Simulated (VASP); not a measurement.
# TePd (P6_3/mmc) in VASP: further runs

The runs below take TePd through single point, with r2SCAN.

All numbers are computed with VASP 6.6.1; they aren't measurements. Logs are shortened: lines on timing, memory, paths and dates and some standing lists are left out, and cuts for length are marked.

**1. The structure**

The structure is hexagonal, space group P6_3/mmc (No. 194). Conventional cell: a = 4.144 Å, b = 4.144 Å, c = 5.671 Å, α = 90.00°, β = 90.00°, γ = 120.00°. Te (site symmetry -6m2) has 6 Pd at 2.78 Å as nearest neighbours. Pd (site symmetry -3m) has 6 Te at 2.78 Å and 2 Pd at 2.84 Å as nearest neighbours.

**2. Single point, r2SCAN**

The input, POSCAR:

```
TePd
1.0
    4.1436689897      0.0000000000      0.0000000000
   -2.0718344949      3.5885226100      0.0000000000
    0.0000000000      0.0000000000      5.6710067627
Te Pd
2 2
Direct
    0.3333333333      0.6666666667      0.2500000000
    0.6666666667      0.3333333333      0.7500000000
    0.0000000000      0.0000000000      0.0000000000
    0.0000000000      0.0000000000      0.5000000000
```

The input, INCAR.step1:

```
ALGO = Normal ; EDIFF = 1E-4
ENCUT = 520 ; GGA = PE
ISMEAR = 0 ; LASPH = T
LCHARG = F ; LREAL = F
LWAVE = T ; NBANDS = 24
NELM = 100 ; PREC = Accurate
SIGMA = 0.1
```

The input, INCAR.step2:

```
ALGO = Normal ; EDIFF = 1E-7
ENCUT = 520 ; ISIF = 2
ISMEAR = 0 ; ISTART = 1
LASPH = T ; LCHARG = F
LMIXTAU = T ; LREAL = F
LWAVE = F ; METAGGA = R2SCAN
NBANDS = 24 ; NELM = 100
PREC = Accurate ; SIGMA = 0.1
```

The input, KPOINTS:

```
k-points
0
Gamma
  12 12 8
```

Potentials or basis: VASP PAW PBE potentials, release 64 (Te, Pd).

Started as:

```sh
cat potpaw_PBE.64/Te/POTCAR potpaw_PBE.64/Pd/POTCAR > POTCAR
cp INCAR.step1 INCAR
mpirun -np 1 vasp_std > vasp.out
cp INCAR.step2 INCAR
mpirun -np 1 vasp_std > vasp.out
```

OUTCAR:

```text
EDIFF = 1E-7
   ENCUT = 520
   ISIF = 2
   ISMEAR = 0
   ISTART = 1
   LASPH = T
   LREAL = F
   METAGGA = R2SCAN
   NELM = 100
   PREC = Accurate

 ion  position               nearest neighbor table
   1  0.333  0.667  0.250-   3 2.78   4 2.78   3 2.78   4 2.78   3 2.78   4 2.78
   2  0.667  0.333  0.750-   3 2.78   4 2.78   3 2.78   4 2.78   3 2.78   4 2.78
   3  0.000  0.000  0.000-   1 2.78   2 2.78   2 2.78   1 2.78   2 2.78   1 2.78   4 2.84   4 2.84

   4  0.000  0.000  0.500-   1 2.78   2 2.78   2 2.78   1 2.78   2 2.78   1 2.78   3 2.84   3 2.84

  LATTYP: Found a hexagonal cell.
 ALAT       =     4.1436689897
 C/A-ratio  =     1.3685955072

  Lattice vectors:

 A1 = (   4.1436689897,   0.0000000000,   0.0000000000)
 A2 = (  -2.0718344949,   3.5885226100,   0.0000000000)
 A3 = (   0.0000000000,   0.0000000000,   5.6710067627)

Analysis of symmetry for initial positions (statically):
=====================================================================
 Subroutine PRICEL returns:
 Original cell was already a primitive cell.

 Routine SETGRP: Setting up the symmetry group for a
 hexagonal supercell.

 Subroutine GETGRP returns: Found 24 space group operations
 (whereof 12 operations were pure point group operations)
 out of a pool of 24 trial point group operations.

The static configuration has the point symmetry D_3d.
 The point group associated with its full space group is D_6h.

Analysis of symmetry for dynamics (positions and initial velocities):
=====================================================================
 Subroutine PRICEL returns:
 Original cell was already a primitive cell.

 Routine SETGRP: Setting up the symmetry group for a
 hexagonal supercell.

 Subroutine GETGRP returns: Found 24 space group operations
 (whereof 12 operations were pure point group operations)
 out of a pool of 24 trial point group operations.

The dynamic configuration has the point symmetry D_3d.
 The point group associated with its full space group is D_6h.

 Subroutine INISYM returns: Found 24 space group operations
 (whereof 12 operations are pure point group operations),
 and found     1 'primitive' translations

----------------------------------------------------------------------------------------

[... 88 lines left out ...]
   ISTART =      1    job   : 0-new  1-cont  2-samecut
   ICHARG =      0    charge: 1-file 2-atom 10-const
   ISPIN  =      1    spin polarized calculation?
   LNONCOLLINEAR =      F non collinear calculations
   LSORBIT =      F    spin-orbit coupling
   LASPH  =      T    aspherical Exc in radial PAW
   ENCUT  =  520.0 eV  38.22 Ry    6.18 a.u.   7.70  7.70 10.54*2*pi/ulx,y,z
   NELM   =    100;   NELMIN=  2; NELMDL=  0     # of ELM steps
   EDIFF  = 0.1E-06   stopping-criterion for ELM
   LREAL  =      F    real-space projection
   EDIFFG = 0.1E-05   stopping-criterion for IOM
   NSW    =      0    number of steps for IOM
   IBRION =     -1    ionic relax: 0-MD 1-quasi-New 2-CG
   NFREE  =      0    steps in history (QN), initial steepest desc. (CG)
   ISIF   =      2    stress and relaxation
   ISYM   =      2    0-nonsym 1-usesym 2-fastsym
   POTIM  = 0.5000    time-step for ionic-motion
   TEBEG  =    0.0;   TEEND  =   0.0 temperature during run
   PSTRESS=    0.0 pullay stress
   NELECT =      32.0000    total number of electrons
   NUPDOWN=      -1.0000    fix difference up-down
   EMIN   =  10.00;   EMAX   =-10.00  energy-range for DOS
   EFERMI =   0.00;   METHOD = LEGACY
   ISMEAR =     0;   SIGMA  =   0.10  broadening in eV -4-tet -1-fermi 0-gaus
   EFERMI_NEDOS =   21; number of points for ismear=-14 and -15
   IALGO  =     38    algorithm
   IMIX   =      4    mixing-type and parameters
     AMIX     =   0.40;   BMIX     =  1.00
     AMIX_MAG =   1.60;   BMIX_MAG =  1.00
  volume/ion in A,a.u.               =      21.08       142.26
  Fermi-wavevector in a.u.,A,eV,Ry     =   1.185235  2.239770 19.113224  1.404782
  Thomas-Fermi vector in A             =   2.321433
   LORBIT       =      0    0 simple, 1 ext, 2 COOP (PROOUT), +10 PAW based schemes
   METAGGA = R2SCAN    functional components
   LHFCALC =     F    Hartree Fock is set to
   AEXX    =    0.0000 exact exchange contribution
   IVDW    =     0    specifies the selected vdW correction
   LEPSILON=     F    determine dielectric tensor
   LRPA    =     F    only Hartree local field effects (RPA)
 non-spin polarized calculation
 Gauss-broadening in eV      SIGMA  =   0.10
  energy-cutoff  :      520.00
  volume of cell :       84.33
 maximum number of plane-waves:      2307
 NGX is ok and might be reduce to    32
   NGX = 15   NGY = 15   NGZ = 21

 number of electron      31.9999997 magnetization

 Free energy of the ion-electron system (eV)
  ---------------------------------------------------
  ext. energy  EPLUGINS =         0.00000000
  ---------------------------------------------------
  free energy    TOTEN  =       -98.14485024 eV

  energy without entropy =      -98.13190776  energy(sigma->0) =      -98.13837900

 E-fermi :   9.2192     XC(G=0): -11.8118

 val. band max:        9.2156479270   @ k =   0.3333   0.1667   0.2500
 cond. band min:       9.2234942669   @ k =   0.0833   0.0833   0.3750
 fundamental gap:      0.0078463400
 Fermi energy:         9.2191998219

 k-point     1 :       0.0000    0.0000    0.0000
  band No.  band energies     occupation
      1      -4.8577      2.00000
      2      -2.3331      2.00000
      3       2.3386      2.00000
      4       3.4485      2.00000
      5       3.4485      2.00000
      6       4.5254      2.00000
[... 637 lines left out ...]
     23      16.8975      0.00000
     24      18.2043      0.00000

 [... further k-points ...]
[... 5 lines left out ...]
  --------------------------------------------------------------------------------------
  -------------------------------------------------------------------------------------
  Total        1.8592386      1.8592386      1.9148586     -0.0000000      0.0000000      0.0000000
  in kB       35.3252135     35.3252135     36.3819845     -0.0000000      0.0000000      0.0000000
  external PRESSURE =      35.6774705 kB  Pullay stress =       0.0000000 kB

 VOLUME and BASIS-vectors are now :
 -----------------------------------------------------------------------------
  energy-cutoff  :      520.00
  volume of cell :       84.33
      direct lattice vectors                 reciprocal lattice vectors
     4.143668990  0.000000000  0.000000000     0.241332018  0.139333106  0.000000000
    -2.071834495  3.588522610  0.000000000     0.000000000  0.278666211  0.000000000
     0.000000000  0.000000000  5.671006763     0.000000000  0.000000000  0.176335533

 POSITION                                       TOTAL-FORCE (eV/Angst)
 -----------------------------------------------------------------------------------
     -0.00000      2.39235      1.41775        -0.000000     -0.000000      0.000000
      2.07183      1.19617      4.25326        -0.000000      0.000000      0.000000
      0.00000      0.00000      0.00000         0.000000      0.000000      0.000000
      0.00000      0.00000      2.83550         0.000000      0.000000      0.000000
 -----------------------------------------------------------------------------------
    total drift:                                0.000000     -0.000000      0.000000

  FREE ENERGIE OF THE ION-ELECTRON SYSTEM (eV)
  ---------------------------------------------------
  free  energy   TOTEN  =       -98.1448502405 eV

  energy  without entropy=      -98.1319077573  energy(sigma->0) =      -98.13837900
```

OUTCAR.step1:

```text
EDIFF = 1E-4
   ENCUT = 520
   GGA = PE
   ISMEAR = 0
[... 882 lines left out ...]
     -0.00000      2.39235      1.41775        -0.000000      0.000000      0.000000
      2.07183      1.19617      4.25326         0.000000     -0.000000      0.000000
      0.00000      0.00000      0.00000         0.000000     -0.000000      0.000000
      0.00000      0.00000      2.83550        -0.000000     -0.000000      0.000000
 -----------------------------------------------------------------------------------
    total drift:                                0.000000     -0.000000      0.000000

  FREE ENERGIE OF THE ION-ELECTRON SYSTEM (eV)
  ---------------------------------------------------
  free  energy   TOTEN  =       -18.0929332927 eV

  energy  without entropy=      -18.0799276746  energy(sigma->0) =      -18.08643048
```

OSZICAR.step1:

```text
N       E                     dE             d eps       ncg     rms          rms(c)
DAV:   1     0.172546444506E+03    0.17255E+03   -0.13935E+04  4560   0.118E+03
DAV:   2    -0.115123340857E+02   -0.18406E+03   -0.17170E+03  5352   0.244E+02
DAV:   3    -0.182027336867E+02   -0.66904E+01   -0.65856E+01  5648   0.468E+01
DAV:   4    -0.182945398752E+02   -0.91806E-01   -0.91777E-01  5376   0.574E+00
DAV:   5    -0.182967527245E+02   -0.22128E-02   -0.22128E-02  5808   0.867E-01    0.154E+01
DAV:   6    -0.181454142023E+02    0.15134E+00   -0.30755E-01  4920   0.496E+00    0.913E+00
DAV:   7    -0.181148193093E+02    0.30595E-01   -0.14492E-01  4768   0.329E+00    0.164E+00
DAV:   8    -0.180933023378E+02    0.21517E-01   -0.85168E-02  4784   0.291E+00    0.912E-01
DAV:   9    -0.180935199152E+02   -0.21758E-03   -0.33934E-03  5632   0.320E-01    0.699E-01
DAV:  10    -0.180931662437E+02    0.35367E-03   -0.43856E-03  4776   0.507E-01    0.247E-01
DAV:  11    -0.180929470067E+02    0.21924E-03   -0.32420E-04  4744   0.187E-01    0.205E-01
DAV:  12    -0.180929332927E+02    0.13714E-04   -0.61387E-05  2472   0.456E-02
   1 F= -.18092933E+02 E0= -.18086430E+02  d E =-.130056E-01
```

Wall time 14 min (1 thread of AMD EPYC 7R13 (Zen 3), shared host); peak memory 0.3 GiB.

What came out:

```yaml
Free_energy: -98.1449 eV
Pressure: 3.6 GPa
Band_gap_on_the_k_mesh: none (metal or under the smearing width)
```

Levels at points of the mesh, in eV from the Fermi level:
| k point | band 13 | band 14 | band 15 | band 16 | band 17 | band 18 | band 19 | band 20 |
| --- | --- | --- | --- | --- | --- | --- | --- | --- |
| (0.00, 0.00, 0.00) | -1.24 | -1.24 | -0.39 | 0.40 | 1.82 | 1.82 | 2.71 | 3.96 |
| (0.50, 0.00, 0.00) | -2.51 | -2.33 | -2.33 | -1.56 | 0.84 | 2.30 | 4.17 | 4.39 |
| (0.00, 0.00, 0.50) | -1.89 | -1.89 | 0.84 | 0.84 | 0.84 | 0.84 | 4.88 | 4.88 |
| (0.50, 0.00, 0.50) | -2.81 | -2.81 | -0.49 | -0.49 | 0.51 | 0.51 | 3.65 | 3.65 |

Caveat: the PAW data sets were made with another functional, which shifts forces and pressure a little.

**3. Single point, r2SCAN**

This run uses another cell than the first one, of 21.73 Å³/atom, 1.031 times its volume.

The input, POSCAR:

```
TePd
1.0
    4.1822878540      0.0000000000      0.0000000000
   -2.0911439270      3.6219675275      0.0000000000
    0.0000000000      0.0000000000      5.7389269938
Te Pd
2 2
Direct
    0.3333333333      0.6666666667      0.2500000000
    0.6666666667      0.3333333333      0.7500000000
    0.0000000000      0.0000000000      0.0000000000
    0.0000000000      0.0000000000      0.5000000000
```

The input, INCAR.step1:

```
ALGO = Normal
EDIFF = 1E-4
ENCUT = 520
GGA = PE
ISMEAR = 0
LASPH = True
LCHARG = False
LREAL = False
LWAVE = True
NBANDS = 24
NELM = 100
PREC = Accurate
SIGMA = 0.1
```

The input, INCAR.step2:

```
ALGO = Normal
EDIFF = 1E-6
ENCUT = 520
ISIF = 2
ISMEAR = 0
ISTART = 1
LASPH = True
LCHARG = False
LMIXTAU = True
LREAL = False
LWAVE = False
METAGGA = R2SCAN
NBANDS = 24
NELM = 100
PREC = Accurate
SIGMA = 0.1
```

KPOINTS is that of step 2.

Potentials or basis: VASP PAW PBE potentials, release 64 (Te, Pd).

Started as:

```sh
cat potpaw_PBE.64/Te/POTCAR potpaw_PBE.64/Pd/POTCAR > POTCAR
cp INCAR.step1 INCAR
mpirun -np 1 vasp_std > vasp.out
cp INCAR.step2 INCAR
mpirun -np 1 vasp_std > vasp.out
```

It took 9.9 min on 1 thread of AMD EPYC 7R13 (Zen 3), shared host; peak memory 0.32 GiB.

It converged, with:

```
Free energy            : -98.1743 eV
Pressure               : 0.1 GPa
Band gap on the k mesh : none (metal or under the smearing width)
```

Levels at points of the mesh, in eV from the Fermi level:
| k point | band 13 | band 14 | band 15 | band 16 | band 17 | band 18 | band 19 | band 20 |
| --- | --- | --- | --- | --- | --- | --- | --- | --- |
| (0.00, 0.00, 0.00) | -1.19 | -1.19 | -0.39 | 0.37 | 1.76 | 1.76 | 2.79 | 3.74 |
| (0.50, 0.00, 0.00) | -2.40 | -2.23 | -2.22 | -1.54 | 0.81 | 2.20 | 4.17 | 4.40 |
| (0.00, 0.00, 0.50) | -1.84 | -1.84 | 0.81 | 0.81 | 0.81 | 0.81 | 4.82 | 4.82 |
| (0.50, 0.00, 0.50) | -2.67 | -2.67 | -0.44 | -0.44 | 0.47 | 0.47 | 3.61 | 3.61 |

Caveat: the PAW data sets were made with another functional, which shifts forces and pressure a little.

(Part 1 of 2 ends here.)
